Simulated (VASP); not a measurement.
# EuCu2Sb2 (P4/nmm) in VASP: single point with LDA+U

Aim: the single point of EuCu2Sb2 with LDA+U.

Everything below comes from runs of VASP 6.6.1. Logs are shortened: lines on timing, memory, paths and dates and some standing lists are left out, and cuts for length are marked.

## (1) The cell of the first run

The structure is tetragonal, space group P4/nmm (No. 129). The conventional cell has a = 4.440 Å, b = 4.440 Å, c = 10.445 Å, α = 90.00°, β = 90.00°, γ = 90.00°. Within 4.4 Å of Eu (site symmetry 4mm) lie 9 Cu at 3.32 to 4.14 Å and 9 Sb at 3.33 to 3.83 Å. Within 3.4 Å of Cu (site symmetry -4m2) lie 4 Sb at 2.60 Å and 4 Cu at 3.14 Å and 4 Eu at 3.32 Å. Within 3.3 Å of Cu (site symmetry 4mm) lie 5 Sb at 2.48 to 2.62 Å. Within 3.5 Å of Sb (site symmetry -4m2) lie 4 Cu at 2.62 Å and 4 Sb at 3.14 Å. Sb (site symmetry 4mm) has 5 Cu at 2.48 to 2.60 Å within 3.3 Å.

## (2) Single point, LDA+U, collinear spin, antiferromagnetic start

INCAR

```
PREC     = Accurate       # precision mode
ENCUT    = 520            # plane-wave cutoff, eV
EDIFF    = 1E-7           # SCF threshold, eV
ISMEAR   = 0              # smearing method
SIGMA    = 0.1            # smearing width, eV
LREAL    = F              # projectors in reciprocal space
LASPH    = T              # aspherical terms in the spheres
NELM     = 150            # most SCF steps
ALGO     = Normal         # electronic algorithm
ISIF     = 2              # what is computed and relaxed
LWAVE    = F              # write WAVECAR
LCHARG   = F              # write CHGCAR
ISPIN    = 2              # spin polarisation
MAGMOM   = 7 -7 0 0 0 0 0 0 0 0 # initial moments
LORBIT   = 11             # projections on sites
LMAXMIX  = 6              # l up to which the mixer works
LDAU     = T              # DFT+U
LDAUTYPE = 2            
LDAUL    = 3 2 -1         # shell
LDAUU    = 3 2 0          # U, eV
LDAUJ    = 0 0 0        
LDAUPRINT= 1            
GGA      = CA             # functional
NBANDS   = 64             # bands
KPAR     = 4
```

KPOINTS

```
regular mesh
0
Gamma
  8 8 4
```

POSCAR

```
EuCu2Sb2
1.0
    4.4403626287      0.0000000000      0.0000000000
    0.0000000000      4.4403626287      0.0000000000
    0.0000000000      0.0000000000     10.4445487729
Eu Cu Sb
2 4 4
Direct
    0.5000000000      0.0000000000      0.2369646424
    0.0000000000      0.5000000000      0.7630353534
    0.0000000000      0.0000000000      0.0000000050
    0.5000000000      0.5000000000      0.0000000050
    0.5000000000      0.0000000000      0.6335751850
    0.0000000000      0.5000000000      0.3664248268
    0.0000000000      0.0000000000      0.4999999854
    0.5000000000      0.5000000000      0.4999999854
    0.5000000000      0.0000000000      0.8706693565
    0.0000000000      0.5000000000      0.1293306550
```

Potentials or basis: VASP PAW PBE potentials, release 64 (Eu, Cu, Sb).

Launch:

```sh
$ cat potpaw_PBE.64/Eu/POTCAR potpaw_PBE.64/Cu/POTCAR potpaw_PBE.64/Sb/POTCAR > POTCAR
$ mpirun -np 4 vasp_std > vasp.out
```

OUTCAR:

```text
PREC = Accurate
   ENCUT = 520
   EDIFF = 1E-7
   ISMEAR = 0
   LREAL = F
   LASPH = T
   NELM = 150
   ISIF = 2
   ISPIN = 2
   LORBIT = 11
   GGA = CA

 ion  position               nearest neighbor table
   1  0.500  0.000  0.237-  10 3.33  10 3.33  10 3.33  10 3.33   8 3.53   7 3.53   7 3.53   8 3.53

   2  0.000  0.500  0.763-   9 3.33   9 3.33   9 3.33   9 3.33   8 3.53   8 3.53   7 3.53   7 3.53

   3  0.000  0.000  0.000-   9 2.60   9 2.60  10 2.60  10 2.60
   4  0.500  0.500  0.000-   9 2.60   9 2.60  10 2.60  10 2.60
   5  0.500  0.000  0.634-   9 2.48   8 2.62   7 2.62   8 2.62   7 2.62
   6  0.000  0.500  0.366-  10 2.48   8 2.62   7 2.62   7 2.62   8 2.62
   7  0.000  0.000  0.500-   6 2.62   6 2.62   5 2.62   5 2.62   8 3.14   8 3.14   8 3.14   8 3.14
                             1 3.53   1 3.53   2 3.53   2 3.53
   8  0.500  0.500  0.500-   6 2.62   6 2.62   5 2.62   5 2.62   7 3.14   7 3.14   7 3.14   7 3.14
                             1 3.53   1 3.53   2 3.53   2 3.53
   9  0.500  0.000  0.871-   5 2.48   4 2.60   3 2.60   4 2.60   3 2.60   2 3.33   2 3.33   2 3.33
                             2 3.33
  10  0.000  0.500  0.129-   6 2.48   4 2.60   3 2.60   3 2.60   4 2.60   1 3.33   1 3.33   1 3.33
                             1 3.33

  LATTYP: Found a simple tetragonal cell.
 ALAT       =     4.4403626287
 C/A-ratio  =     2.3521837395

  Lattice vectors:

 A1 = (   4.4403626287,   0.0000000000,   0.0000000000)
 A2 = (   0.0000000000,   4.4403626287,   0.0000000000)
 A3 = (   0.0000000000,   0.0000000000,  10.4445487729)

Analysis of symmetry for initial positions (statically):
=====================================================================
 Subroutine PRICEL returns:
 Original cell was already a primitive cell.

 Routine SETGRP: Setting up the symmetry group for a
 simple tetragonal supercell.

 Subroutine GETGRP returns: Found 16 space group operations
 (whereof  8 operations were pure point group operations)
 out of a pool of 16 trial point group operations.

The static configuration has the point symmetry D_2d.
 The point group associated with its full space group is D_4h.

Analysis of symmetry for dynamics (positions and initial velocities):
=====================================================================
 Subroutine PRICEL returns:
 Original cell was already a primitive cell.

 Routine SETGRP: Setting up the symmetry group for a
 simple tetragonal supercell.

 Subroutine GETGRP returns: Found 16 space group operations
 (whereof  8 operations were pure point group operations)
 out of a pool of 16 trial point group operations.

The dynamic configuration has the point symmetry D_2d.
 The point group associated with its full space group is D_4h.

Analysis of structural, dynamic, and magnetic symmetry:
=====================================================================
 Subroutine PRICEL returns:
 Original cell was already a primitive cell.

 Routine SETGRP: Setting up the symmetry group for a
 simple tetragonal supercell.

 Subroutine GETGRP returns: Found 16 space group operations
 (whereof  8 operations were pure point group operations)
 out of a pool of 16 trial point group operations.

The overall configuration has the point symmetry D_2d.
 The point group associated with its full space group is D_4h.

 Subroutine INISYM returns: Found 16 space group operations
 (whereof  8 operations are pure point group operations),
 and found     1 'primitive' translations

----------------------------------------------------------------------------------------

                                     Primitive cell

  volume of cell :     205.9333

  direct lattice vectors                    reciprocal lattice vectors
     4.440362629  0.000000000  0.000000000     0.225206832  0.000000000  0.000000000
[... 129 lines left out ...]
   U (eV)           for each species LDAUU =   3.0  2.0  0.0
   J (eV)           for each species LDAUJ =   0.0  0.0  0.0
   GGA     = CA    functional components
   LHFCALC =     F    Hartree Fock is set to
   AEXX    =    0.0000 exact exchange contribution
   IVDW    =     0    specifies the selected vdW correction
   LEPSILON=     F    determine dielectric tensor
   LRPA    =     F    only Hartree local field effects (RPA)
 spin polarized calculation
 Gauss-broadening in eV      SIGMA  =   0.10
  energy-cutoff  :      520.00
  volume of cell :      205.93
 maximum number of plane-waves:      5587
 NGX is ok and might be reduce to    36
   NGX = 17   NGY = 17   NGZ = 39

 number of electron      98.0000000 magnetization       0.0000000

atom =   1  type =  1  l = 3

 onsite density matrix

spin component  1
[... 198 lines left out ...]
  o =  0.9280  v =  0.0000 -0.9995 -0.0000 -0.0324  0.0000  0.0000  0.0000  0.0000  0.0000  0.0000      0.0000  0.0000  0.0000  0.0000  0.0000  0.0000  0.0000  0.0000  0.0000  0.0000
  o =  0.9280  v =  0.0000 -0.0324  0.0000  0.9995 -0.0000  0.0000  0.0000  0.0000  0.0000  0.0000      0.0000  0.0000  0.0000  0.0000  0.0000  0.0000  0.0000  0.0000  0.0000  0.0000
  o =  0.9292  v =  0.0000  0.0000 -1.0000  0.0000 -0.0000  0.0000  0.0000  0.0000  0.0000  0.0000      0.0000  0.0000  0.0000  0.0000  0.0000  0.0000  0.0000  0.0000  0.0000  0.0000
  o =  0.9295  v =  0.0000  0.0000  0.0000  0.0000  0.0000  0.0000 -0.7892 -0.0000  0.6141 -0.0000      0.0000  0.0000  0.0000  0.0000  0.0000  0.0000  0.0000  0.0000  0.0000  0.0000
  o =  0.9295  v =  0.0000  0.0000  0.0000  0.0000  0.0000  0.0000  0.6141 -0.0000  0.7892  0.0000      0.0000  0.0000  0.0000  0.0000  0.0000  0.0000  0.0000  0.0000  0.0000  0.0000
  o =  0.9300  v =  0.0000  0.0000  0.0000  0.0000  0.0000  0.0000  0.0000  0.0000  0.0000 -1.0000      0.0000  0.0000  0.0000  0.0000  0.0000  0.0000  0.0000  0.0000  0.0000  0.0000
  o =  0.9303  v =  0.0000  0.0000 -0.0000  0.0000  1.0000  0.0000  0.0000  0.0000  0.0000  0.0000      0.0000  0.0000  0.0000  0.0000  0.0000  0.0000  0.0000  0.0000  0.0000  0.0000
  o =  0.9316  v =  0.0000  0.0000  0.0000  0.0000  0.0000  0.0000 -0.0000  1.0000  0.0000  0.0000      0.0000  0.0000  0.0000  0.0000  0.0000  0.0000  0.0000  0.0000  0.0000  0.0000
  o =  0.9317  v =  1.0000  0.0000  0.0000  0.0000  0.0000  0.0000  0.0000  0.0000  0.0000  0.0000      0.0000  0.0000  0.0000  0.0000  0.0000  0.0000  0.0000  0.0000  0.0000  0.0000
  o =  0.9324  v =  0.0000  0.0000  0.0000  0.0000  0.0000  1.0000  0.0000  0.0000  0.0000  0.0000      0.0000  0.0000  0.0000  0.0000  0.0000  0.0000  0.0000  0.0000  0.0000  0.0000

 number of electron      98.0000043 magnetization      -0.0000000

 Free energy of the ion-electron system (eV)
  ---------------------------------------------------
  ext. energy  EPLUGINS =         0.00000000
  ---------------------------------------------------
  free energy    TOTEN  =       -62.16567022 eV

  energy without entropy =      -62.14834813  energy(sigma->0) =      -62.15700918

 E-fermi :   7.0373     XC(G=0): -11.1562

 val. band max:        7.0372769031   @ k =   0.1250   0.1250   0.5000
 cond. band min:       7.0777539215   @ k =   0.2500   0.0000   0.0000
 fundamental gap:      0.0404770183
 Fermi energy:         7.0372907669

 spin component 1

 k-point     1 :       0.0000    0.0000    0.0000
  band No.  band energies     occupation
      1     -33.3929      1.00000
      2     -30.5700      1.00000
      3     -12.5024      1.00000
      4     -12.4034      1.00000
      5     -12.4034      1.00000
      6     -10.4534      1.00000
[... 3065 lines left out ...]
     60      11.0136      0.00000
     61      11.3539      0.00000

 [... further k-points ...]

 [bands above 61 left out]

------------------------ aborting loop because EDIFF is reached ----------------------------------------

  FORCE on cell =-STRESS in cart. coord.  units (eV):
  Direction    XX          YY          ZZ          XY          YZ          ZX
  --------------------------------------------------------------------------------------
  -------------------------------------------------------------------------------------
  Total        0.1808514      0.1808514     -0.1767836      0.0000000      0.0000000      0.0000000
  in kB        1.4070384      1.4070384     -1.3753905      0.0000000      0.0000000      0.0000000
  external PRESSURE =       0.4795621 kB  Pullay stress =       0.0000000 kB

 VOLUME and BASIS-vectors are now :
 -----------------------------------------------------------------------------
  energy-cutoff  :      520.00
  volume of cell :      205.93
      direct lattice vectors                 reciprocal lattice vectors
     4.440362629  0.000000000  0.000000000     0.225206832  0.000000000  0.000000000
     0.000000000  4.440362629  0.000000000     0.000000000  0.225206832  0.000000000
     0.000000000  0.000000000 10.444548773     0.000000000  0.000000000  0.095743724

 POSITION                                       TOTAL-FORCE (eV/Angst)
 -----------------------------------------------------------------------------------
      2.22018      0.00000      2.47499         0.000000      0.000000      0.012081
      0.00000      2.22018      7.96956        -0.000000      0.000000     -0.012081
      0.00000      0.00000      0.00000        -0.000000      0.000000      0.000000
      2.22018      2.22018      0.00000         0.000000     -0.000000      0.000000
      2.22018      0.00000      6.61741         0.000000      0.000000     -0.007118
      0.00000      2.22018      3.82714        -0.000000     -0.000000      0.007118
      0.00000      0.00000      5.22227        -0.000000      0.000000      0.000000
      2.22018      2.22018      5.22227         0.000000     -0.000000      0.000000
      2.22018      0.00000      9.09375        -0.000000      0.000000     -0.001782
      0.00000      2.22018      1.35080         0.000000      0.000000      0.001782
 -----------------------------------------------------------------------------------
    total drift:                                0.000000      0.000000      0.000036

  FREE ENERGIE OF THE ION-ELECTRON SYSTEM (eV)
  ---------------------------------------------------
  free  energy   TOTEN  =       -62.1656702217 eV

  energy  without entropy=      -62.1483481308  energy(sigma->0) =      -62.15700918

 total charge

# of ion       s       p       d       f       tot
--------------------------------------------------
    1        2.019   5.691   0.327   6.735  14.773
    2        2.019   5.691   0.327   6.735  14.773
    3        0.417   0.371   9.285   0.000  10.073
    4        0.417   0.371   9.285   0.000  10.073
    5        0.454   0.417   9.279   0.000  10.150
    6        0.454   0.417   9.279   0.000  10.150
    7        1.188   1.264   0.055   0.000   2.508
    8        1.188   1.264   0.055   0.000   2.508
    9        1.106   1.403   0.047   0.000   2.556
   10        1.106   1.403   0.047   0.000   2.556
--------------------------------------------------
tot         10.369  18.292  37.987  13.471  80.119

 magnetization (x)

# of ion       s       p       d       f       tot
--------------------------------------------------
    1       -0.009  -0.088   0.061   6.715   6.679
    2        0.009   0.088  -0.061  -6.715  -6.679
    3        0.000   0.000   0.000   0.000   0.000
    4        0.000   0.000   0.000   0.000   0.000
    5        0.003  -0.004   0.006   0.000   0.004
    6       -0.003   0.004  -0.006   0.000  -0.004
    7        0.000   0.000   0.000   0.000   0.000
    8        0.000   0.000   0.000   0.000   0.000
    9        0.003   0.013  -0.002   0.000   0.014
   10       -0.003  -0.013   0.002   0.000  -0.014
--------------------------------------------------
tot          0.000   0.000   0.000  -0.000  -0.000
```

Wall time 11 min (4 MPI ranks of Intel Xeon 6975P-C (Granite Rapids), shared host); peak memory 0.9 GiB.

Results:

- Free energy: -62.1657 eV
- Pressure: 0.0 GPa
- Largest force: 0.012 eV/Å
- Band gap on the k mesh: zero (filled and empty bands overlap)
- Net moment: 0.00 μB per cell
- Site moments: Eu +6.68, -6.68; Cu +0.00, -0.00; Sb +0.00, +0.01, -0.01 μB
- Valence electrons inside the program's atomic spheres: Eu 14.77; Cu 10.07, 10.15; Sb 2.51, 2.56

Forces on the atoms (eV/Å):
```
Eu   0.000  0.000  0.012
Eu   0.000  0.000 -0.012
Cu   0.000  0.000  0.000
Cu   0.000  0.000  0.000
Cu   0.000  0.000 -0.007
Cu   0.000  0.000  0.007
Sb   0.000  0.000  0.000
Sb   0.000  0.000  0.000
Sb   0.000  0.000 -0.002
Sb   0.000  0.000  0.002
```

Eigenvalues of the final occupation matrices:
| site | spin | trace | eigenvalues |
| --- | --- | --- | --- |
| site 1 f | 1 | 6.73 | 0.95 0.95 0.96 0.96 0.97 0.97 0.97 |
| site 1 f | 2 | 0.01 | 0.00 0.00 0.00 0.00 0.00 0.00 0.00 |
| site 2 f | 1 | 0.01 | 0.00 0.00 0.00 0.00 0.00 0.00 0.00 |
| site 2 f | 2 | 6.73 | 0.95 0.95 0.96 0.96 0.97 0.97 0.97 |
| site 3 d | 1 | 4.65 | 0.92 0.92 0.93 0.94 0.95 |
| site 3 d | 2 | 4.65 | 0.92 0.92 0.93 0.94 0.95 |
| site 4 d | 1 | 4.65 | 0.92 0.92 0.93 0.94 0.95 |
| site 4 d | 2 | 4.65 | 0.92 0.92 0.93 0.94 0.95 |
| site 5 d | 1 | 4.65 | 0.93 0.93 0.93 0.93 0.93 |
| site 5 d | 2 | 4.65 | 0.93 0.93 0.93 0.93 0.93 |
| site 6 d | 1 | 4.65 | 0.93 0.93 0.93 0.93 0.93 |
| site 6 d | 2 | 4.65 | 0.93 0.93 0.93 0.93 0.93 |

Caveat: the PAW data sets were made with another functional, which shifts forces and pressure a little; spin-orbit coupling is left out, which moves the levels of the heavy elements. The state reached can hang on the start; a lower one may exist.
